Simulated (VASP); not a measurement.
# TiPd (Pm-3m) in VASP: a series of runs

The runs below take TiPd through relaxation of cell and atoms, with PBEsol.

Everything below comes from runs of VASP 6.6.1. Logs are shortened: lines on timing, memory, paths and dates and some standing lists are left out, and cuts for length are marked.

**1. The cell of the first run**

Symmetry: Pm-3m, No. 221, cubic system. Conventional cell: a = 3.180 Å, b = 3.180 Å, c = 3.180 Å, α = 90.00°, β = 90.00°, γ = 90.00°. Ti (site symmetry m-3m) has 8 Pd at 2.75 Å and 6 Ti at 3.18 Å within 3.6 Å. Pd (site symmetry m-3m) has 8 Ti at 2.75 Å and 6 Pd at 3.18 Å within 3.6 Å.

**2. Relaxation of cell and atoms, PBEsol, target pressure 15 GPa, at which the enthalpy is minimised**

INCAR

```
PREC = Accurate ; ENCUT = 600
EDIFF = 1E-6 ; ISMEAR = -1
SIGMA = 0.05 ; LREAL = F
LASPH = T ; NELM = 80
ALGO = Normal ; ISIF = 3
LWAVE = F ; LCHARG = F
GGA = PS ; IBRION = 2
NSW = 80 ; EDIFFG = -0.01
PSTRESS = 150.0
```

KPOINTS

```
Automatic mesh
0
Gamma
  6 6 6
```

POSCAR

```
TiPd
1.0
    3.1800000000      0.0000000000      0.0000000000
    0.0000000000      3.1800000000      0.0000000000
    0.0000000000      0.0000000000      3.1800000000
Ti Pd
1 1
Direct
    0.5000000000      0.5000000000      0.5000000000
    0.0000000000      0.0000000000      0.0000000000
```

Potentials or basis: VASP PAW PBE potentials, release 64 (Ti_sv, Pd).

The run is started by

```sh
$ cat potpaw_PBE.64/Ti_sv/POTCAR potpaw_PBE.64/Pd/POTCAR > POTCAR
$ mpirun -np 1 vasp_std > vasp.out
```

OUTCAR:

```text
PREC = Accurate
   ENCUT = 600
   EDIFF = 1E-6
   ISMEAR = -1
   LREAL = F
   LASPH = T
   NELM = 80
   ISIF = 3
   GGA = PS
   IBRION = 2
   NSW = 80
   EDIFFG = -0.01
   PSTRESS = 150.0

 ion  position               nearest neighbor table
   1  0.500  0.500  0.500-   2 2.75   2 2.75   2 2.75   2 2.75   2 2.75   2 2.75   2 2.75   2 2.75

   2  0.000  0.000  0.000-   1 2.75   1 2.75   1 2.75   1 2.75   1 2.75   1 2.75   1 2.75   1 2.75

  LATTYP: Found a simple cubic cell.
 ALAT       =     3.1800000000

  Lattice vectors:

 A1 = (   3.1800000000,   0.0000000000,   0.0000000000)
 A2 = (   0.0000000000,   3.1800000000,   0.0000000000)
 A3 = (   0.0000000000,   0.0000000000,   3.1800000000)

Analysis of symmetry for initial positions (statically):
=====================================================================
 Subroutine PRICEL returns:
 Original cell was already a primitive cell.

 Routine SETGRP: Setting up the symmetry group for a
 simple cubic supercell.

 Subroutine GETGRP returns: Found 48 space group operations
 (whereof 48 operations were pure point group operations)
 out of a pool of 48 trial point group operations.

The static configuration has the point symmetry O_h .

Analysis of symmetry for dynamics (positions and initial velocities):
=====================================================================
 Subroutine PRICEL returns:
 Original cell was already a primitive cell.

 Routine SETGRP: Setting up the symmetry group for a
 simple cubic supercell.

 Subroutine GETGRP returns: Found 48 space group operations
 (whereof 48 operations were pure point group operations)
 out of a pool of 48 trial point group operations.

The dynamic configuration has the point symmetry O_h .

 Subroutine INISYM returns: Found 48 space group operations
 (whereof 48 operations are pure point group operations),
 and found     1 'primitive' translations

----------------------------------------------------------------------------------------

                                     Primitive cell

  volume of cell :      32.1574

  direct lattice vectors                    reciprocal lattice vectors
     3.180000000  0.000000000  0.000000000     0.314465409  0.000000000  0.000000000
     0.000000000  3.180000000  0.000000000     0.000000000  0.314465409  0.000000000
     0.000000000  0.000000000  3.180000000     0.000000000  0.000000000  0.314465409

  length of vectors
     3.180000000  3.180000000  3.180000000     0.314465409  0.314465409  0.314465409

  position of ions in fractional coordinates (direct lattice)
     0.500000000  0.500000000  0.500000000
     0.000000000  0.000000000  0.000000000

  ion indices of the primitive-cell ions
   primitive index   ion index
                 1           1
                 2           2

----------------------------------------------------------------------------------------

 KPOINTS: Automatic mesh

Automatic generation of k-mesh.
 Grid dimensions read from file:
 generate k-points for:    6    6    6

 Generating k-lattice:

  Cartesian coordinates                     Fractional coordinates (reciprocal lattice)
     0.052410901  0.000000000  0.000000000     0.166666667  0.000000000  0.000000000
     0.000000000  0.052410901  0.000000000     0.000000000  0.166666667  0.000000000
     0.000000000  0.000000000  0.052410901     0.000000000  0.000000000  0.166666667

  Length of vectors
     0.052410901  0.052410901  0.052410901

  Shift w.r.t. Gamma in fractional coordinates (k-lattice)
     0.000000000  0.000000000  0.000000000

 Subroutine IBZKPT returns following result:
 ===========================================

 Found     20 irreducible k-points:

 Following reciprocal coordinates:
            Coordinates               Weight
  0.000000  0.000000  0.000000      1.000000
  0.166667  0.000000  0.000000      6.000000
  0.333333  0.000000  0.000000      6.000000
  0.500000  0.000000  0.000000      3.000000
  0.166667  0.166667  0.000000     12.000000
  0.333333  0.166667  0.000000     24.000000
[... 12 lines left out ...]
  0.500000  0.500000  0.333333      6.000000
  0.500000  0.500000  0.500000      1.000000
   k-points           NKPTS =     20   k-points in BZ     NKDIM =     20   number of bands    NBANDS=     15
   number of dos      NEDOS =    301   number of ions     NIONS =      2
   total plane-waves  NPLWV =  21952
   dimension x,y,z NGX =    28 NGY =   28 NGZ =   28
   dimension x,y,z NGXF=    56 NGYF=   56 NGZF=   56
   ions per type =               1   1
   NGX,Y,Z   is equivalent  to a cutoff of  14.64, 14.64, 14.64 a.u.
   NGXF,Y,Z  is equivalent  to a cutoff of  29.28, 29.28, 29.28 a.u.
 SYSTEM =  unknown system
   PREC   = accura    normal or accurate (medium, high low for compatibility)
   ISTART =      0    job   : 0-new  1-cont  2-samecut
   ICHARG =      2    charge: 1-file 2-atom 10-const
   ISPIN  =      1    spin polarized calculation?
   LNONCOLLINEAR =      F non collinear calculations
   LSORBIT =      F    spin-orbit coupling
   LASPH  =      T    aspherical Exc in radial PAW
   ENCUT  =  600.0 eV  44.10 Ry    6.64 a.u.   6.35  6.35  6.35*2*pi/ulx,y,z
   NELM   =     80;   NELMIN=  2; NELMDL= -5     # of ELM steps
   EDIFF  = 0.1E-05   stopping-criterion for ELM
   LREAL  =      F    real-space projection
   EDIFFG = -.1E-01   stopping-criterion for IOM
   NSW    =     80    number of steps for IOM
   IBRION =      2    ionic relax: 0-MD 1-quasi-New 2-CG
   NFREE  =      1    steps in history (QN), initial steepest desc. (CG)
   ISIF   =      3    stress and relaxation
   ISYM   =      2    0-nonsym 1-usesym 2-fastsym
   POTIM  = 0.5000    time-step for ionic-motion
   TEBEG  =    0.0;   TEEND  =   0.0 temperature during run
   PSTRESS=  150.0 pullay stress
   NELECT =      22.0000    total number of electrons
   NUPDOWN=      -1.0000    fix difference up-down
   EMIN   =  10.00;   EMAX   =-10.00  energy-range for DOS
   EFERMI =   0.00;   METHOD = LEGACY
   ISMEAR =    -1;   SIGMA  =   0.05  broadening in eV -4-tet -1-fermi 0-gaus
   EFERMI_NEDOS =   21; number of points for ismear=-14 and -15
   IALGO  =     38    algorithm
   IMIX   =      4    mixing-type and parameters
     AMIX     =   0.40;   BMIX     =  1.00
     AMIX_MAG =   1.60;   BMIX_MAG =  1.00
  volume/ion in A,a.u.               =      16.08       108.50
  Fermi-wavevector in a.u.,A,eV,Ry     =   1.442520  2.725968 28.311885  2.080865
  Thomas-Fermi vector in A             =   2.561031
   LORBIT       =      0    0 simple, 1 ext, 2 COOP (PROOUT), +10 PAW based schemes
   GGA     = PS    functional components
   LHFCALC =     F    Hartree Fock is set to
   AEXX    =    0.0000 exact exchange contribution
   IVDW    =     0    specifies the selected vdW correction
   LEPSILON=     F    determine dielectric tensor
   LRPA    =     F    only Hartree local field effects (RPA)
 conjugate gradient relaxation of ions
 non-spin polarized calculation
  energy-cutoff  :      600.00
  volume of cell :       32.16
 maximum number of plane-waves:      1108
 NGX is ok and might be reduce to    28
   NGX = 13   NGY = 13   NGZ = 13

--------------------------------------- Ionic step        1  -------------------------------------------

 number of electron      21.9999999 magnetization

 Free energy of the ion-electron system (eV)
  ---------------------------------------------------
  ext. energy  EPLUGINS =         0.00000000
  ---------------------------------------------------
  free energy    TOTEN  =       -15.23620725 eV

  energy without entropy =      -15.20101521  energy(sigma->0) =      -15.21861123

 E-fermi :   9.5592     XC(G=0): -12.4446

 val. band max:        9.5563158566   @ k =   0.3333   0.1667   0.0000
 cond. band min:       9.5594312633   @ k =   0.3333   0.3333   0.1667
 fundamental gap:      0.0031154068
 Fermi energy:         9.5592179418

 k-point     1 :       0.0000    0.0000    0.0000
  band No.  band energies     occupation
      1     -47.7771      2.00000
      2     -24.0291      2.00000
      3     -24.0291      2.00000
      4     -24.0291      2.00000
      5       2.1673      2.00000
      6       4.3898      2.00000
      7       4.3898      2.00000
      8       6.4760      2.00000
      9       6.4760      2.00000
     10       6.4760      2.00000
     11       9.9581      0.00069
     12       9.9581      0.00069
     13      11.6400      0.00000
     14      11.6400      0.00000
     15      11.6400      0.00000
[... 483 lines left out ...]
  FREE ENERGIE OF THE ION-ELECTRON SYSTEM (eV)
  ---------------------------------------------------
  free  energy   TOTEN  =       -15.1823566867 eV

  energy  without entropy=      -15.1505732420  energy(sigma->0) =      -15.16646496

  enthalpy is  TOTEN    =       -12.5141122838 eV   P V=        2.6682444028

--------------------------------------- Ionic step        5  -------------------------------------------

 number of electron      22.0000001 magnetization

 Free energy of the ion-electron system (eV)
  ---------------------------------------------------
  ext. energy  EPLUGINS =         0.00000000
  ---------------------------------------------------
  free energy    TOTEN  =       -15.17589231 eV

  energy without entropy =      -15.14417800  energy(sigma->0) =      -15.16003516

 E-fermi :  11.3795     XC(G=0): -13.1379

 val. band max:       11.3420510553   @ k =   0.3333   0.3333   0.0000
 cond. band min:      11.3917840567   @ k =   0.3333   0.3333   0.1667
 fundamental gap:      0.0497330014
 Fermi energy:        11.3794964503

 k-point     1 :       0.0000    0.0000    0.0000
  band No.  band energies     occupation
      1     -45.7624      2.00000
      2     -22.0045      2.00000
      3     -22.0045      2.00000
      4     -22.0045      2.00000
      5       3.3112      2.00000
      6       5.2837      2.00000
      7       5.2837      2.00000
      8       7.8436      2.00000
      9       7.8436      2.00000
     10       7.8436      2.00000
     11      11.8399      0.00020
     12      11.8399      0.00020
     13      13.8483      0.00000
     14      13.8483      0.00000
     15      13.8483      0.00000
[... 362 lines left out ...]
 POSITION                                       TOTAL-FORCE (eV/Angst)
 -----------------------------------------------------------------------------------
      1.52602      1.52602      1.52602         0.000000      0.000000      0.000000
      0.00000      0.00000      0.00000        -0.000000     -0.000000      0.000000
 -----------------------------------------------------------------------------------
    total drift:                                0.000000      0.000000      0.000000

  FREE ENERGIE OF THE ION-ELECTRON SYSTEM (eV)
  ---------------------------------------------------
  free  energy   TOTEN  =       -15.1758923086 eV

  energy  without entropy=      -15.1441780042  energy(sigma->0) =      -15.16003516

  enthalpy is  TOTEN    =       -12.5142171689 eV   P V=        2.6616751396

 reached required accuracy - stopping structural energy minimisation
```

Wall time 73 s (1 thread of Intel Xeon Platinum 8259CL at 2.50GHz (Skylake/Cascade Lake), shared host); peak memory 0.17 GiB.

Results:

```
Free energy                                                : -15.1759 eV
Relaxed volume                                             : 14.21 Å³/atom
Relaxed cell                                               : a = 3.052 Å, b = 3.052 Å, c = 3.052 Å, α = 90.00°, β = 90.00°, γ = 90.00°
Space group after relaxing (to 0.1 Å)                      : Pm-3m (No. 221)
Energy change on relaxing (the run minimises the enthalpy) : +30.2 meV/atom
Ionic steps                                                : 5
Pressure after relaxing                                    : 15.0 GPa
Band gap on the k mesh                                     : zero (bands 11 and 12 overlap by 2.55 eV)
```

Step by step:
```csv
step,energy change (eV),largest force (eV/Å),pressure (GPa),volume (Å³)
1,0.0000,0.0000,-7.39,32.16
2,1.7824,0.0000,96.76,22.79
3,0.0378,0.0000,13.02,28.69
4,0.0539,0.0000,14.48,28.50
5,0.0603,0.0000,15.01,28.43
```

Final structure:
```cif
data_structure
_symmetry_space_group_name_H-M 'P 1'
_symmetry_Int_Tables_number 1
_cell_length_a 3.0520
_cell_length_b 3.0520
_cell_length_c 3.0520
_cell_angle_alpha 90.000
_cell_angle_beta 90.000
_cell_angle_gamma 90.000
_cell_volume 28.43
loop_
_atom_site_label
_atom_site_type_symbol
_atom_site_fract_x
_atom_site_fract_y
_atom_site_fract_z
_atom_site_occupancy
Ti1 Ti 0.50000 0.50000 0.50000 1
Pd1 Pd 0.00000 0.00000 0.00000 1
```

Caveat: the cell is relaxed towards a set pressure, so the run minimises the enthalpy, not the energy; the PAW data sets were made with another functional, which shifts forces and pressure a little.

**3. Relaxation of cell and atoms, PBEsol, target pressure 30 GPa, at which the enthalpy is minimised**

INCAR

```
SYSTEM = TiPd
PREC = Accurate
ENCUT = 600
EDIFF = 1E-6
ISMEAR = -1
SIGMA = 0.05
LREAL = .False.
LASPH = .True.
NELM = 60
ALGO = Normal
ISIF = 3
LWAVE = .False.
LCHARG = .False.
GGA = PS
IBRION = 2
NSW = 80
EDIFFG = -0.01
PSTRESS = 300.0
```

KPOINTS

```
regular mesh
0
Gamma
  6 6 6
  0 0 0
```

POSCAR is that of step 2.

Potentials or basis: VASP PAW PBE potentials, release 64 (Ti_sv, Pd).

The run is started by

```sh
$ cat potpaw_PBE.64/Ti_sv/POTCAR potpaw_PBE.64/Pd/POTCAR > POTCAR
$ mpirun -np 1 vasp_std > vasp.out
```

OUTCAR:

```text
SYSTEM = TiPd
   PREC = Accurate
   ENCUT = 600
   EDIFF = 1E-6
   ISMEAR = -1
   LREAL = .False.
   LASPH = .True.
   NELM = 60
   ISIF = 3
   GGA = PS
   IBRION = 2
   NSW = 80
   EDIFFG = -0.01
   PSTRESS = 300.0

 ion  position               nearest neighbor table
   1  0.500  0.500  0.500-   2 2.75   2 2.75   2 2.75   2 2.75   2 2.75   2 2.75   2 2.75   2 2.75

   2  0.000  0.000  0.000-   1 2.75   1 2.75   1 2.75   1 2.75   1 2.75   1 2.75   1 2.75   1 2.75

  LATTYP: Found a simple cubic cell.
 ALAT       =     3.1800000000

  Lattice vectors:

 A1 = (   3.1800000000,   0.0000000000,   0.0000000000)
 A2 = (   0.0000000000,   3.1800000000,   0.0000000000)
 A3 = (   0.0000000000,   0.0000000000,   3.1800000000)

Analysis of symmetry for initial positions (statically):
=====================================================================
 Subroutine PRICEL returns:
[... 183 lines left out ...]
      6       4.3898      2.00000
      7       4.3898      2.00000
      8       6.4760      2.00000
      9       6.4760      2.00000
     10       6.4760      2.00000
     11       9.9581      0.00069
     12       9.9581      0.00069
     13      11.6400      0.00000
     14      11.6400      0.00000
[... 492 lines left out ...]
--------------------------------------- Ionic step        5  -------------------------------------------

 number of electron      22.0000000 magnetization

 Free energy of the ion-electron system (eV)
  ---------------------------------------------------
  ext. energy  EPLUGINS =         0.00000000
  ---------------------------------------------------
  free energy    TOTEN  =       -14.95849247 eV

  energy without entropy =      -14.92818433  energy(sigma->0) =      -14.94333840

 E-fermi :  12.2879     XC(G=0): -13.4672

 val. band max:       12.2618460601   @ k =   0.3333   0.3333   0.0000
 cond. band min:      12.3090687903   @ k =   0.3333   0.3333   0.1667
 fundamental gap:      0.0472227302
 Fermi energy:        12.2879430956

 k-point     1 :       0.0000    0.0000    0.0000
  band No.  band energies     occupation
      1     -44.7688      2.00000
      2     -21.0020      2.00000
      3     -21.0020      2.00000
      4     -21.0020      2.00000
      5       3.9113      2.00000
      6       5.7186      2.00000
      7       5.7186      2.00000
      8       8.5273      2.00000
      9       8.5273      2.00000
     10       8.5273      2.00000
     11      12.7757      0.00012
     12      12.7757      0.00012
     13      14.9512      0.00000
     14      14.9512      0.00000
[... 374 lines left out ...]
  energy  without entropy=      -14.9281843334  energy(sigma->0) =      -14.94333840

  enthalpy is  TOTEN    =        -9.9290058185 eV   P V=        5.0294866510

 reached required accuracy - stopping structural energy minimisation
```

OSZICAR:

```text
N       E                     dE             d eps       ncg     rms          rms(c)
DAV:   1     0.208995978982E+03    0.20900E+03   -0.12713E+04   600   0.187E+03
DAV:   2    -0.272561579904E+01   -0.21172E+03   -0.20807E+03   670   0.457E+02
DAV:   3    -0.167527265305E+02   -0.14027E+02   -0.13842E+02  1015   0.106E+02
DAV:   4    -0.175600597249E+02   -0.80733E+00   -0.80493E+00   712   0.187E+01
[... 57 lines left out ...]
DAV:   5    -0.149581479735E+02   -0.34680E-03   -0.51181E-04   833   0.169E-01    0.664E-02
DAV:   6    -0.149584709570E+02   -0.32298E-03   -0.79547E-04   953   0.118E-01    0.425E-02
DAV:   7    -0.149584863037E+02   -0.15347E-04   -0.23899E-05   694   0.477E-02    0.177E-02
DAV:   8    -0.149584917885E+02   -0.54848E-05   -0.10642E-05   734   0.331E-02    0.347E-03
DAV:   9    -0.149584924695E+02   -0.68101E-06   -0.10765E-06   394   0.859E-03
   5 F= -.99290058E+01 E0= -.99138518E+01  d E =-.714123E+00
```

CONTCAR:

```text
TiPd
   1.00000000000000
     2.9948218691676174    0.0000000000000000    0.0000000000000000
     0.0000000000000000    2.9948218691676174    0.0000000000000000
    -0.0000000000000000    0.0000000000000000    2.9948218691676174
  Ti              Pd
     1     1
Direct
     0.5000000000000000    0.5000000000000000    0.5000000000000000
     0.0000000000000000    0.0000000000000000    0.0000000000000000

  0.00000000E+00  0.00000000E+00  0.00000000E+00
  0.00000000E+00  0.00000000E+00  0.00000000E+00
```

Wall time 75 s (1 thread of Intel Xeon Platinum 8259CL at 2.50GHz (Skylake/Cascade Lake), shared host); peak memory 0.18 GiB.

What came out:

* Free energy: -14.9585 eV
* Relaxed volume: 13.43 Å³/atom
* Relaxed cell: a = 2.995 Å, b = 2.995 Å, c = 2.995 Å, α = 90.00°, β = 90.00°, γ = 90.00°
* Space group after relaxing (to 0.1 Å): Pm-3m (No. 221)
* Energy change on relaxing (the run minimises the enthalpy): +138.9 meV/atom
* Ionic steps: 5
* Pressure after relaxing: 30.1 GPa
* Band gap on the k mesh: zero (bands 11 and 12 overlap by 2.77 eV)

Step by step:
```
step  energy change (eV)  largest force (eV/Å)  pressure (GPa)  volume (Å³)
   1              0.0000                0.0000           -7.39        32.16
   2              7.6652                0.0000          307.71        17.66
   3              0.1541                0.0000           22.26        27.62
   4              0.2272                0.0000           27.01        27.14
   5              0.2777                0.0000           30.05        26.86
```

Final structure:
```xyz
2
Lattice="2.9948 0.0000 0.0000 0.0000 2.9948 0.0000 0.0000 0.0000 2.9948" Properties=species:S:1:pos:R:3 pbc="T T T"
Ti    1.4974    1.4974    1.4974
Pd    0.0000    0.0000    0.0000
```

Caveat: the cell is relaxed towards a set pressure, so the run minimises the enthalpy, not the energy; the volume moved by over 15 % at a fixed basis, so the end points are rough; the PAW data sets were made with another functional, which shifts forces and pressure a little.

[end of part 1 of 2]
